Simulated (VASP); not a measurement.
# Gd2SO2 (P-3m1) in VASP: single point with PBEsol+U

Aim: the single point of Gd2SO2 with PBEsol+U.

Program: VASP 6.6.1. These are calculated values, not measurements. Logs are shortened: lines on timing, memory, paths and dates and some standing lists are left out, and cuts for length are marked.

## Step 1: The cell of the first run

Symmetry: P-3m1, No. 164, trigonal system. The conventional cell has a = 3.851 Å, b = 3.851 Å, c = 6.664 Å, α = 90.00°, β = 90.00°, γ = 120.00°. Within 3.1 Å of Gd (site symmetry 3m) lie 4 O at 2.33 to 2.40 Å and 3 S at 2.85 Å. Within 3.9 Å of S (site symmetry -3m) lie 6 Gd at 2.85 Å and 6 O at 3.33 Å and 6 S at 3.85 Å. O (site symmetry 3m) has 4 Gd at 2.33 to 2.40 Å and 3 O at 2.80 Å within 3.1 Å.

## Step 2: Single point, PBEsol+U, collinear spin, antiferromagnetic start

Contents of INCAR:

```
  PREC = Accurate
  ENCUT = 520
  EDIFF = 1E-6
  ISMEAR = -1
  SIGMA = 0.05
  LREAL = F
  LASPH = T
  NELM = 150
  ALGO = Normal
  ISIF = 2
  LWAVE = F
  LCHARG = F
  ISPIN = 2
  MAGMOM = 6.9 -6.9 -6.9 6.9 0 0 0 0 0 0
  LORBIT = 11
  LMAXMIX = 6
  LDAU = T
  LDAUTYPE = 2
  LDAUL = 3 -1 -1
  LDAUU = 6 0 0
  LDAUJ = 0 0 0
  LDAUPRINT = 1
  GGA = PS
  NBANDS = 69
  KPAR = 4
```

Contents of KPOINTS:

```
Automatic mesh
0
Gamma
  8 4 4
```

Contents of POSCAR:

```
Gd2SO2
1.0
    3.8510000000      0.0000000000      0.0000000000
   -3.8510000000      6.6701276600      0.0000000000
    0.0000000000      0.0000000000      6.6640000000
Gd S O
4 2 4
Direct
    0.6666666667      0.1666666666      0.2680000000
    0.6666666667      0.6666666666      0.2680000000
    0.3333333333      0.3333333334      0.7320000000
    0.3333333333      0.8333333333      0.7320000000
    0.0000000000      0.0000000000      0.0000000000
    0.0000000000      0.5000000000      0.0000000000
    0.3333333333      0.3333333334      0.3720000000
    0.3333333333      0.8333333333      0.3720000000
    0.6666666667      0.1666666666      0.6280000000
    0.6666666667      0.6666666666      0.6280000000
```

Potentials or basis: VASP PAW PBE potentials, release 64 (Gd, S, O).

On the command line:

```console
> cat potpaw_PBE.64/Gd/POTCAR potpaw_PBE.64/S/POTCAR potpaw_PBE.64/O/POTCAR > POTCAR
> mpirun -np 4 vasp_std > vasp.out
```

OUTCAR:

```text
PREC = Accurate
   ENCUT = 520
   EDIFF = 1E-6
   ISMEAR = -1
   LREAL = F
   LASPH = T
   NELM = 150
   ISIF = 2
   ISPIN = 2
   LORBIT = 11
   GGA = PS

 ion  position               nearest neighbor table
   1  0.667  0.167  0.268-   7 2.33   8 2.33   7 2.33   9 2.40   5 2.85   5 2.85   6 2.85
   2  0.667  0.667  0.268-   7 2.33   8 2.33   8 2.33  10 2.40   6 2.85   6 2.85   5 2.85
   3  0.333  0.333  0.732-  10 2.33   9 2.33   9 2.33   7 2.40   6 2.85   6 2.85   5 2.85
   4  0.333  0.833  0.732-  10 2.33   9 2.33  10 2.33   8 2.40   6 2.85   5 2.85   5 2.85
   5  0.000  0.000  0.000-   1 2.85   1 2.85   4 2.85   4 2.85   2 2.85   3 2.85
   6  0.000  0.500  0.000-   2 2.85   3 2.85   4 2.85   2 2.85   3 2.85   1 2.85
   7  0.333  0.333  0.372-   2 2.33   1 2.33   1 2.33   3 2.40
   8  0.333  0.833  0.372-   2 2.33   1 2.33   2 2.33   4 2.40
   9  0.667  0.167  0.628-   3 2.33   4 2.33   3 2.33   1 2.40
  10  0.667  0.667  0.628-   3 2.33   4 2.33   4 2.33   2 2.40

  LATTYP: Found a simple orthorhombic cell.
 ALAT       =     3.8510000000
 B/A-ratio  =     1.7304596209
 C/A-ratio  =     1.7320508076

  Lattice vectors:

 A1 = (  -3.8510000000,   0.0000000000,   0.0000000000)
 A2 = (   0.0000000000,   0.0000000000,   6.6640000000)
 A3 = (   0.0000000000,   6.6701276600,   0.0000000000)

Analysis of symmetry for initial positions (statically):
=====================================================================
 Subroutine PRICEL returns following result:

  LATTYP: Found a hexagonal cell.
 ALAT       =     3.8510000000
 C/A-ratio  =     1.7304596209
[... 12 lines left out ...]
 Subroutine GETGRP returns: Found  4 space group operations
 (whereof  4 operations were pure point group operations)
 out of a pool of  8 trial point group operations.

The static configuration has the point symmetry C_2h.

Analysis of symmetry for dynamics (positions and initial velocities):
=====================================================================
 Subroutine PRICEL returns following result:

  LATTYP: Found a hexagonal cell.
 ALAT       =     3.8510000000
 C/A-ratio  =     1.7304596209
[... 12 lines left out ...]
 Subroutine GETGRP returns: Found  4 space group operations
 (whereof  4 operations were pure point group operations)
 out of a pool of  8 trial point group operations.

The dynamic configuration has the point symmetry C_2h.

Analysis of structural, dynamic, and magnetic symmetry:
[... 341 lines left out ...]
  ---------------------------------------------------
  free energy    TOTEN  =      -108.02489807 eV

  energy without entropy =     -108.02489807  energy(sigma->0) =     -108.02489807

 E-fermi :   3.6695     XC(G=0): -10.9485

 val. band max:        2.5918452404   @ k =   0.0000   0.0000   0.0000
 cond. band min:       5.7470486059   @ k =   0.5000   0.0000   0.0000
 fundamental gap:      3.1552033655
 Fermi energy:         3.6695222402

 spin component 1

 k-point     1 :       0.0000    0.0000    0.0000
  band No.  band energies     occupation
      1     -40.4707      1.00000
      2     -40.4620      1.00000
      3     -37.3480      1.00000
      4     -37.3361      1.00000
      5     -18.2617      1.00000
      6     -18.2231      1.00000
[... 3305 lines left out ...]
     65       8.2241      0.00000
     66       8.2378      0.00000

 [... further k-points ...]

 [bands above 66 left out]

------------------------ aborting loop because EDIFF is reached ----------------------------------------

  FORCE on cell =-STRESS in cart. coord.  units (eV):
  Direction    XX          YY          ZZ          XY          YZ          ZX
  --------------------------------------------------------------------------------------
  -------------------------------------------------------------------------------------
  Total       -3.8017986     -3.7982364     -4.0532307      0.0000000      0.0074311      0.0000000
  in kB      -35.5841862    -35.5508444    -37.9375479      0.0000000      0.0695541      0.0000000
  external PRESSURE =     -36.3575262 kB  Pullay stress =       0.0000000 kB

 VOLUME and BASIS-vectors are now :
 -----------------------------------------------------------------------------
  energy-cutoff  :      520.00
  volume of cell :      171.18
      direct lattice vectors                 reciprocal lattice vectors
     3.851000000  0.000000000  0.000000000     0.259672812  0.149922168  0.000000000
    -3.851000000  6.670127660  0.000000000     0.000000000  0.149922168  0.000000000
     0.000000000  0.000000000  6.664000000     0.000000000  0.000000000  0.150060024

 POSITION                                       TOTAL-FORCE (eV/Angst)
 -----------------------------------------------------------------------------------
      1.92550      1.11169      1.78595         0.000000      0.000348      1.814939
      0.00000      4.44675      1.78595         0.000000      0.000348      1.814939
     -0.00000      2.22338      4.87805        -0.000000     -0.000348     -1.814939
     -1.92550      5.55844      4.87805        -0.000000     -0.000348     -1.814939
      0.00000      0.00000      0.00000        -0.000000      0.000000      0.000000
     -1.92550      3.33506      0.00000        -0.000000      0.000000      0.000000
     -0.00000      2.22338      2.47901         0.000000      0.000857     -0.443227
     -1.92550      5.55844      2.47901         0.000000      0.000857     -0.443227
      1.92550      1.11169      4.18499         0.000000     -0.000857      0.443227
      0.00000      4.44675      4.18499         0.000000     -0.000857      0.443227
 -----------------------------------------------------------------------------------
    total drift:                               -0.000001      0.000002      0.000000

  FREE ENERGIE OF THE ION-ELECTRON SYSTEM (eV)
  ---------------------------------------------------
  free  energy   TOTEN  =      -108.0248980671 eV

  energy  without entropy=     -108.0248980671  energy(sigma->0) =     -108.02489807

 total charge

# of ion       s       p       d       f       tot
--------------------------------------------------
    1        2.025   5.634   0.477   6.992  15.128
    2        2.025   5.634   0.477   6.992  15.128
    3        2.025   5.634   0.477   6.992  15.128
    4        2.025   5.634   0.477   6.992  15.128
    5        1.310   2.488   0.000   0.000   3.798
    6        1.310   2.488   0.000   0.000   3.798
    7        1.554   3.438   0.000   0.000   4.993
    8        1.554   3.438   0.000   0.000   4.993
    9        1.554   3.438   0.000   0.000   4.993
   10        1.554   3.438   0.000   0.000   4.993
--------------------------------------------------
tot         16.938  41.265   1.909  27.969  88.081

 magnetization (x)

# of ion       s       p       d       f       tot
--------------------------------------------------
    1       -0.005  -0.078   0.043   6.895   6.855
    2        0.005   0.078  -0.043  -6.895  -6.855
    3        0.005   0.078  -0.043  -6.895  -6.855
    4       -0.005  -0.078   0.043   6.895   6.855
    5       -0.001  -0.009   0.000   0.000  -0.010
    6        0.001   0.009   0.000   0.000   0.010
    7       -0.000  -0.003   0.000   0.000  -0.003
    8        0.000   0.003   0.000   0.000   0.003
    9        0.000   0.003   0.000   0.000   0.003
   10       -0.000  -0.003   0.000   0.000  -0.003
--------------------------------------------------
tot          0.000   0.000   0.000   0.000   0.000
```

OSZICAR:

```text
N       E                     dE             d eps       ncg     rms          rms(c)
DAV:   1     0.169141774727E+04    0.16914E+04   -0.28073E+04 18662   0.777E+03
DAV:   2     0.605185065423E+03   -0.10862E+04   -0.98980E+03 20558   0.166E+03
DAV:   3     0.122935416972E+03   -0.48225E+03   -0.41543E+03 18917   0.456E+02
[... 20 lines left out ...]
DAV:  24    -0.108024890945E+03   -0.70545E-05   -0.67531E-05 24403   0.500E-02    0.121E-01
DAV:  25    -0.108024894317E+03   -0.33720E-05   -0.37567E-05 21968   0.356E-02    0.128E-02
DAV:  26    -0.108024896232E+03   -0.19151E-05   -0.21008E-05 17672   0.306E-02    0.962E-03
DAV:  27    -0.108024897326E+03   -0.10942E-05   -0.12210E-05 15128   0.246E-02    0.575E-03
DAV:  28    -0.108024898067E+03   -0.74106E-06   -0.74885E-06 13640   0.220E-02
   1 F= -.10802490E+03 E0= -.10802490E+03  d E =-.159666E-10  mag=    -0.0000
```

Run time: 9.6 min. Hardware: 4 MPI ranks of Intel Xeon 6975P-C (Granite Rapids), shared host; peak memory 0.93 GiB.

What came out:

```
Free energy                                           : -108.0249 eV
Pressure                                              : -3.6 GPa
Largest force                                         : 1.815 eV/Å
Band gap on the k mesh                                : 3.16 eV
Net moment                                            : 0.00 μB per cell
Site moments                                          : Gd +6.86, -6.86 (each value once); S -0.01, +0.01; O -0.00, +0.00 (each value once) μB
Valence electrons inside the program's atomic spheres : Gd 15.13; S 3.80; O 4.99
```

Forces in eV/Å, atoms in the order of the input:
```
Gd   0.000  0.000  1.815
Gd   0.000  0.000  1.815
Gd   0.000  0.000 -1.815
Gd   0.000  0.000 -1.815
S    0.000  0.000  0.000
S    0.000  0.000  0.000
O    0.000  0.001 -0.443
O    0.000  0.001 -0.443
O    0.000 -0.001  0.443
O    0.000 -0.001  0.443
```

Levels at points of the mesh, in eV from the valence-band top:
Spin up:
```
           k point  band 50  band 51  band 52  band 53  band 54  band 55  band 56  band 57  band 58  band 59
(0.00, 0.00, 0.00)    -0.91    -0.71    -0.22    -0.21     0.00     3.17     3.44     4.21     4.24     4.67
(0.50, 0.00, 0.00)    -0.98    -0.93    -0.86    -0.75    -0.68     3.16     3.20     5.04     5.08     5.35
(0.00, 0.50, 0.00)    -1.24    -0.60    -0.60    -0.55    -0.55     3.63     3.71     4.50     4.79     5.06
(0.50, 0.50, 0.00)    -1.40    -1.01    -0.94    -0.80    -0.78     3.64     3.79     4.82     4.83     5.36
(0.00, 0.00, 0.50)    -1.02    -0.81    -0.55    -0.19    -0.19     3.58     3.90     4.51     4.58     4.60
(0.50, 0.00, 0.50)    -1.35    -0.86    -0.75    -0.56    -0.53     3.74     4.00     4.53     4.80     5.25
(0.00, 0.50, 0.50)    -0.77    -0.64    -0.56    -0.36    -0.35     3.80     3.85     4.57     4.62     5.00
(0.50, 0.50, 0.50)    -0.94    -0.91    -0.88    -0.61    -0.57     4.16     4.32     4.42     4.50     5.18
```
Spin down:
```csv
k point,band 50,band 51,band 52,band 53,band 54,band 55,band 56,band 57,band 58,band 59
"(0.00, 0.00, 0.00)",-0.91,-0.71,-0.22,-0.21,0.00,3.17,3.44,4.21,4.24,4.67
"(0.50, 0.00, 0.00)",-0.98,-0.93,-0.86,-0.75,-0.68,3.16,3.20,5.04,5.08,5.35
"(0.00, 0.50, 0.00)",-1.24,-0.60,-0.60,-0.55,-0.55,3.63,3.71,4.50,4.79,5.06
"(0.50, 0.50, 0.00)",-1.40,-1.01,-0.94,-0.80,-0.78,3.64,3.79,4.82,4.83,5.36
"(0.00, 0.00, 0.50)",-1.02,-0.81,-0.55,-0.19,-0.19,3.58,3.90,4.51,4.58,4.60
"(0.50, 0.00, 0.50)",-1.35,-0.86,-0.75,-0.56,-0.53,3.74,4.00,4.53,4.80,5.25
"(0.00, 0.50, 0.50)",-0.77,-0.64,-0.56,-0.36,-0.35,3.80,3.85,4.57,4.62,5.00
"(0.50, 0.50, 0.50)",-0.94,-0.91,-0.88,-0.61,-0.57,4.16,4.32,4.42,4.50,5.18
```

Eigenvalues of the final occupation matrices:
```tsv
site	spin	trace	eigenvalues
site 1 f	1	6.95	0.99 0.99 0.99 0.99 0.99 0.99 1.00
site 1 f	2	0.05	0.00 0.01 0.01 0.01 0.01 0.01 0.02
site 2 f	1	0.05	0.00 0.01 0.01 0.01 0.01 0.01 0.02
site 2 f	2	6.95	0.99 0.99 0.99 0.99 0.99 0.99 1.00
site 3 f	1	0.05	0.00 0.01 0.01 0.01 0.01 0.01 0.02
site 3 f	2	6.95	0.99 0.99 0.99 0.99 0.99 0.99 1.00
site 4 f	1	6.95	0.99 0.99 0.99 0.99 0.99 0.99 1.00
site 4 f	2	0.05	0.00 0.01 0.01 0.01 0.01 0.01 0.02
```

Caveat: the cell stands under tension; the PAW data sets were made with another functional, which shifts forces and pressure a little; spin-orbit coupling is left out, which moves the levels of the heavy elements.
